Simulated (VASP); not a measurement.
# B2Ru (mix) (Pmmn) in VASP: single point with PBEsol

Aim: the single point of B2Ru (mix) with PBEsol.

Everything below comes from runs of VASP 6.6.1. Logs are shortened: lines on timing, memory, paths and dates and some standing lists are left out, and cuts for length are marked.

## 1. The cell of the first run

The structure is orthorhombic, space group Pmmn (No. 59). The conventional cell has a = 2.852 Å, b = 4.623 Å, c = 4.023 Å, α = 90.00°, β = 90.00°, γ = 90.00°. Within 2.4 Å of B (site symmetry m) lie 3 B at 1.82 to 1.87 Å and 4 Ru at 2.16 to 2.26 Å. Within 2.9 Å of Ru (site symmetry mm2) lie 8 B at 2.16 to 2.26 Å and 2 Ru at 2.85 Å.

## 2. Single point, PBEsol

File INCAR:

```
SYSTEM = B2Ru
PREC = Accurate
ENCUT = 500
EDIFF = 1E-6
ISMEAR = 0
SIGMA = 0.1
LREAL = .False.
LASPH = .True.
NELM = 120
ALGO = Normal
ISIF = 2
LWAVE = .False.
LCHARG = .True.
GGA = PS
LELF = .True.
LVHAR = .True.
NBANDS = 29
GGA_COMPAT = .False.
```

File KPOINTS:

```
Automatic mesh
0
Gamma
  12 8 10
  0 0 0
```

File POSCAR:

```
B2Ru
1.0
    2.8522691542      0.0000000000      0.0000000000
    0.0000000000      4.6230319338      0.0000000000
    0.0000000000      0.0000000000      4.0230392210
B Ru
4 2
Direct
    0.0000000000      0.8036908489      0.3626015487
    0.0000000000      0.1963091511      0.3626015487
    0.5000000000      0.3036908489      0.6373984513
    0.5000000000      0.6963091511      0.6373984513
    0.0000000000      0.0000000000      0.8487532912
    0.5000000000      0.5000000000      0.1512467088
```

Potentials or basis: VASP PAW PBE potentials, release 64 (B, Ru_pv).

Launch:

```sh
$ cat potpaw_PBE.64/B/POTCAR potpaw_PBE.64/Ru_pv/POTCAR > POTCAR
$ mpirun -np 1 vasp_std > vasp.out
```

OUTCAR:

```text
SYSTEM = B2Ru
   PREC = Accurate
   ENCUT = 500
   EDIFF = 1E-6
   ISMEAR = 0
   LREAL = .False.
   LASPH = .True.
   NELM = 120
   ISIF = 2
   GGA = PS

 ion  position               nearest neighbor table
   1  0.000  0.804  0.363-   2 1.82   4 1.87   4 1.87   5 2.16   6 2.17   6 2.17   5 2.26
   2  0.000  0.196  0.363-   1 1.82   3 1.87   3 1.87   5 2.16   6 2.17   6 2.17   5 2.26
   3  0.500  0.304  0.637-   4 1.82   2 1.87   2 1.87   6 2.16   5 2.17   5 2.17   6 2.26
   4  0.500  0.696  0.637-   3 1.82   1 1.87   1 1.87   6 2.16   5 2.17   5 2.17   6 2.26
   5  0.000  0.000  0.849-   1 2.16   2 2.16   3 2.17   4 2.17   3 2.17   4 2.17   1 2.26   2 2.26
                             6 2.98   6 2.98   6 2.98   6 2.98
   6  0.500  0.500  0.151-   3 2.16   4 2.16   1 2.17   2 2.17   1 2.17   2 2.17   3 2.26   4 2.26
                             5 2.98   5 2.98   5 2.98   5 2.98

  LATTYP: Found a simple orthorhombic cell.
 ALAT       =     2.8522691542
 B/A-ratio  =     1.4104697010
 C/A-ratio  =     1.6208259753

  Lattice vectors:

 A1 = (  -2.8522691542,   0.0000000000,   0.0000000000)
 A2 = (   0.0000000000,   0.0000000000,   4.0230392210)
 A3 = (   0.0000000000,   4.6230319338,   0.0000000000)

Analysis of symmetry for initial positions (statically):
=====================================================================
 Subroutine PRICEL returns:
 Original cell was already a primitive cell.

 Routine SETGRP: Setting up the symmetry group for a
 simple orthorhombic supercell.

 Subroutine GETGRP returns: Found  8 space group operations
 (whereof  4 operations were pure point group operations)
 out of a pool of  8 trial point group operations.

The static configuration has the point symmetry C_2v.
 The point group associated with its full space group is D_2h.

Analysis of symmetry for dynamics (positions and initial velocities):
=====================================================================
 Subroutine PRICEL returns:
 Original cell was already a primitive cell.

 Routine SETGRP: Setting up the symmetry group for a
 simple orthorhombic supercell.

 Subroutine GETGRP returns: Found  8 space group operations
 (whereof  4 operations were pure point group operations)
 out of a pool of  8 trial point group operations.

The dynamic configuration has the point symmetry C_2v.
 The point group associated with its full space group is D_2h.

 Subroutine INISYM returns: Found  8 space group operations
 (whereof  4 operations are pure point group operations),
 and found     1 'primitive' translations

----------------------------------------------------------------------------------------

                                     Primitive cell

  volume of cell :      53.0483

  direct lattice vectors                    reciprocal lattice vectors
     2.852269154  0.000000000  0.000000000     0.350598049  0.000000000  0.000000000
     0.000000000  4.623031934  0.000000000     0.000000000  0.216308261  0.000000000
     0.000000000  0.000000000  4.023039221     0.000000000  0.000000000  0.248568295

  length of vectors
     2.852269154  4.623031934  4.023039221     0.350598049  0.216308261  0.248568295

  position of ions in fractional coordinates (direct lattice)
     0.000000000  0.803690849  0.362601549
     0.000000000  0.196309151  0.362601549
     0.500000000  0.303690849  0.637398451
     0.500000000  0.696309151  0.637398451
     0.000000000  0.000000000  0.848753291
     0.500000000  0.500000000  0.151246709

  ion indices of the primitive-cell ions
   primitive index   ion index
                 1           1
                 2           2
                 3           3
                 4           4
                 5           5
                 6           6

----------------------------------------------------------------------------------------

 KPOINTS: Automatic mesh

Automatic generation of k-mesh.
 Grid dimensions read from file:
 generate k-points for:   12    8   10

 Generating k-lattice:

  Cartesian coordinates                     Fractional coordinates (reciprocal lattice)
     0.029216504  0.000000000  0.000000000     0.083333333  0.000000000  0.000000000
     0.000000000  0.027038533  0.000000000     0.000000000  0.125000000  0.000000000
     0.000000000  0.000000000  0.024856830     0.000000000  0.000000000  0.100000000

  Length of vectors
     0.029216504  0.027038533  0.024856830

  Shift w.r.t. Gamma in fractional coordinates (k-lattice)
     0.000000000  0.000000000  0.000000000

 Subroutine IBZKPT returns following result:
 ===========================================

 Found    210 irreducible k-points:

 Following reciprocal coordinates:
            Coordinates               Weight
  0.000000  0.000000  0.000000      1.000000
  0.083333  0.000000  0.000000      2.000000
  0.166667  0.000000  0.000000      2.000000
  0.250000  0.000000  0.000000      2.000000
  0.333333  0.000000  0.000000      2.000000
  0.416667  0.000000  0.000000      2.000000
[... 16 lines left out ...]
  0.083333  0.375000  0.000000      4.000000
  0.166667  0.375000  0.000000      4.000000
 [... further k-points ...]
   k-points           NKPTS =    210   k-points in BZ     NKDIM =    210   number of bands    NBANDS=     29
   number of dos      NEDOS =    301   number of ions     NIONS =      6
   total plane-waves  NPLWV =  25920
   dimension x,y,z NGX =    24 NGY =   36 NGZ =   30
   dimension x,y,z NGXF=    48 NGYF=   72 NGZF=   60
   ions per type =               4   2
   NGX,Y,Z   is equivalent  to a cutoff of  13.99, 12.95, 12.40 a.u.
   NGXF,Y,Z  is equivalent  to a cutoff of  27.98, 25.89, 24.79 a.u.
 SYSTEM =  B2Ru
   PREC   = accura    normal or accurate (medium, high low for compatibility)
   ISTART =      0    job   : 0-new  1-cont  2-samecut
   ICHARG =      2    charge: 1-file 2-atom 10-const
   ISPIN  =      1    spin polarized calculation?
   LNONCOLLINEAR =      F non collinear calculations
   LSORBIT =      F    spin-orbit coupling
   LASPH  =      T    aspherical Exc in radial PAW
   ENCUT  =  500.0 eV  36.75 Ry    6.06 a.u.   5.20  8.43  7.33*2*pi/ulx,y,z
   NELM   =    120;   NELMIN=  2; NELMDL= -5     # of ELM steps
   EDIFF  = 0.1E-05   stopping-criterion for ELM
   LREAL  =      F    real-space projection
   EDIFFG = 0.1E-04   stopping-criterion for IOM
   NSW    =      0    number of steps for IOM
   IBRION =     -1    ionic relax: 0-MD 1-quasi-New 2-CG
   NFREE  =      0    steps in history (QN), initial steepest desc. (CG)
   ISIF   =      2    stress and relaxation
   ISYM   =      2    0-nonsym 1-usesym 2-fastsym
   POTIM  = 0.5000    time-step for ionic-motion
   TEBEG  =    0.0;   TEEND  =   0.0 temperature during run
   PSTRESS=    0.0 pullay stress
   NELECT =      40.0000    total number of electrons
   NUPDOWN=      -1.0000    fix difference up-down
   EMIN   =  10.00;   EMAX   =-10.00  energy-range for DOS
   EFERMI =   0.00;   METHOD = LEGACY
   ISMEAR =     0;   SIGMA  =   0.10  broadening in eV -4-tet -1-fermi 0-gaus
   EFERMI_NEDOS =   21; number of points for ismear=-14 and -15
   IALGO  =     38    algorithm
   IMIX   =      4    mixing-type and parameters
     AMIX     =   0.40;   BMIX     =  1.00
     AMIX_MAG =   1.60;   BMIX_MAG =  1.00
  volume/ion in A,a.u.               =       8.84        59.66
  Fermi-wavevector in a.u.,A,eV,Ry     =   1.490062  2.815808 30.208799  2.220284
  Thomas-Fermi vector in A             =   2.602891
   LORBIT       =      0    0 simple, 1 ext, 2 COOP (PROOUT), +10 PAW based schemes
   GGA     = PS    functional components
   LHFCALC =     F    Hartree Fock is set to
   AEXX    =    0.0000 exact exchange contribution
   IVDW    =     0    specifies the selected vdW correction
   LEPSILON=     F    determine dielectric tensor
   LRPA    =     F    only Hartree local field effects (RPA)
 non-spin polarized calculation
 Gauss-broadening in eV      SIGMA  =   0.10
  energy-cutoff  :      500.00
  volume of cell :       53.05
 maximum number of plane-waves:      1376
 NGX is ok and might be reduce to    24
   NGX = 11   NGY = 17   NGZ = 15

 number of electron      40.0000007 magnetization

 Free energy of the ion-electron system (eV)
  ---------------------------------------------------
  ext. energy  EPLUGINS =         0.00000000
  ---------------------------------------------------
  free energy    TOTEN  =       -50.41808641 eV

  energy without entropy =      -50.41084782  energy(sigma->0) =      -50.41446711

 E-fermi :  10.7019     XC(G=0): -13.3242

 val. band max:       10.6996994028   @ k =   0.3333   0.1250   0.3000
 cond. band min:      10.7023057592   @ k =   0.1667   0.1250   0.5000
 fundamental gap:      0.0026063563
 Fermi energy:        10.7018806902

 k-point     1 :       0.0000    0.0000    0.0000
  band No.  band energies     occupation
      1     -33.1422      2.00000
      2     -33.1009      2.00000
      3     -32.9221      2.00000
      4     -32.6749      2.00000
      5     -32.6158      2.00000
      6     -32.5471      2.00000
[... 21 lines left out ...]
     28      17.8342      0.00000
     29      18.3627      0.00000

 k-point     2 :       0.0833    0.0000    0.0000
  band No.  band energies     occupation
      1     -33.1394      2.00000
      2     -33.0997      2.00000
      3     -32.9154      2.00000
      4     -32.6765      2.00000
      5     -32.6366      2.00000
      6     -32.5707      2.00000
[... 21 lines left out ...]
     28      18.1254      0.00000
     29      18.6584      0.00000

 k-point     3 :       0.1667    0.0000    0.0000
  band No.  band energies     occupation
      1     -33.1317      2.00000
      2     -33.0969      2.00000
      3     -32.8963      2.00000
      4     -32.6926      2.00000
      5     -32.6819      2.00000
      6     -32.6348      2.00000
[... 638 lines left out ...]
      5     -32.6142      2.00000
      6     -32.5883      2.00000
[... 21 lines left out ...]
     28      18.7964      0.00000
     29      18.9531      0.00000

 k-point    24 :       0.1667    0.3750    0.0000
  band No.  band energies     occupation
      1     -33.1279      2.00000
      2     -33.1165      2.00000
      3     -32.8326      2.00000
      4     -32.7572      2.00000
      5     -32.6641      2.00000
      6     -32.6374      2.00000
[... 21 lines left out ...]
     28      18.9792      0.00000
     29      19.2009      0.00000

 [... further k-points ...]

------------------------ aborting loop because EDIFF is reached ----------------------------------------

  FORCE on cell =-STRESS in cart. coord.  units (eV):
  Direction    XX          YY          ZZ          XY          YZ          ZX
  --------------------------------------------------------------------------------------
  -------------------------------------------------------------------------------------
  Total        0.0707066      0.0874163      0.0657986      0.0000000      0.0000000      0.0000000
  in kB        2.1354960      2.6401677      1.9872643      0.0000000      0.0000000      0.0000000
  external PRESSURE =       2.2543093 kB  Pullay stress =       0.0000000 kB

 VOLUME and BASIS-vectors are now :
 -----------------------------------------------------------------------------
  energy-cutoff  :      500.00
  volume of cell :       53.05
      direct lattice vectors                 reciprocal lattice vectors
     2.852269154  0.000000000  0.000000000     0.350598049  0.000000000  0.000000000
     0.000000000  4.623031934  0.000000000     0.000000000  0.216308261  0.000000000
     0.000000000  0.000000000  4.023039221     0.000000000  0.000000000  0.248568295

 POSITION                                       TOTAL-FORCE (eV/Angst)
 -----------------------------------------------------------------------------------
      0.00000      3.71549      1.45876         0.000000      0.000906     -0.010426
      0.00000      0.90754      1.45876         0.000000     -0.000906     -0.010426
      1.42613      1.40397      2.56428         0.000000      0.000906      0.010426
      1.42613      3.21906      2.56428         0.000000     -0.000906      0.010426
      0.00000      0.00000      3.41457         0.000000      0.000000      0.024778
      1.42613      2.31152      0.60847         0.000000      0.000000     -0.024778
 -----------------------------------------------------------------------------------
    total drift:                                0.000000     -0.000000      0.000000

  FREE ENERGIE OF THE ION-ELECTRON SYSTEM (eV)
  ---------------------------------------------------
  free  energy   TOTEN  =       -50.4180864062 eV

  energy  without entropy=      -50.4108478202  energy(sigma->0) =      -50.41446711
```

Wall time 7.2 min (1 thread of AMD EPYC 9R45, shared host); peak memory 0.33 GiB.

Results:

- Free energy: -50.4181 eV
- Pressure: 0.2 GPa
- Largest force: 0.025 eV/Å
- Band gap on the k mesh: zero (band 20 reaches 11.59 eV, above the bottom of band 21 at 10.18 eV)

Forces on the atoms (eV/Å):
```
B    0.000  0.001 -0.010
B    0.000 -0.001 -0.010
B    0.000  0.001  0.010
B    0.000 -0.001  0.010
Ru   0.000  0.000  0.025
Ru   0.000  0.000 -0.025
```

Caveat: the PAW data sets were made with another functional, which shifts forces and pressure a little.
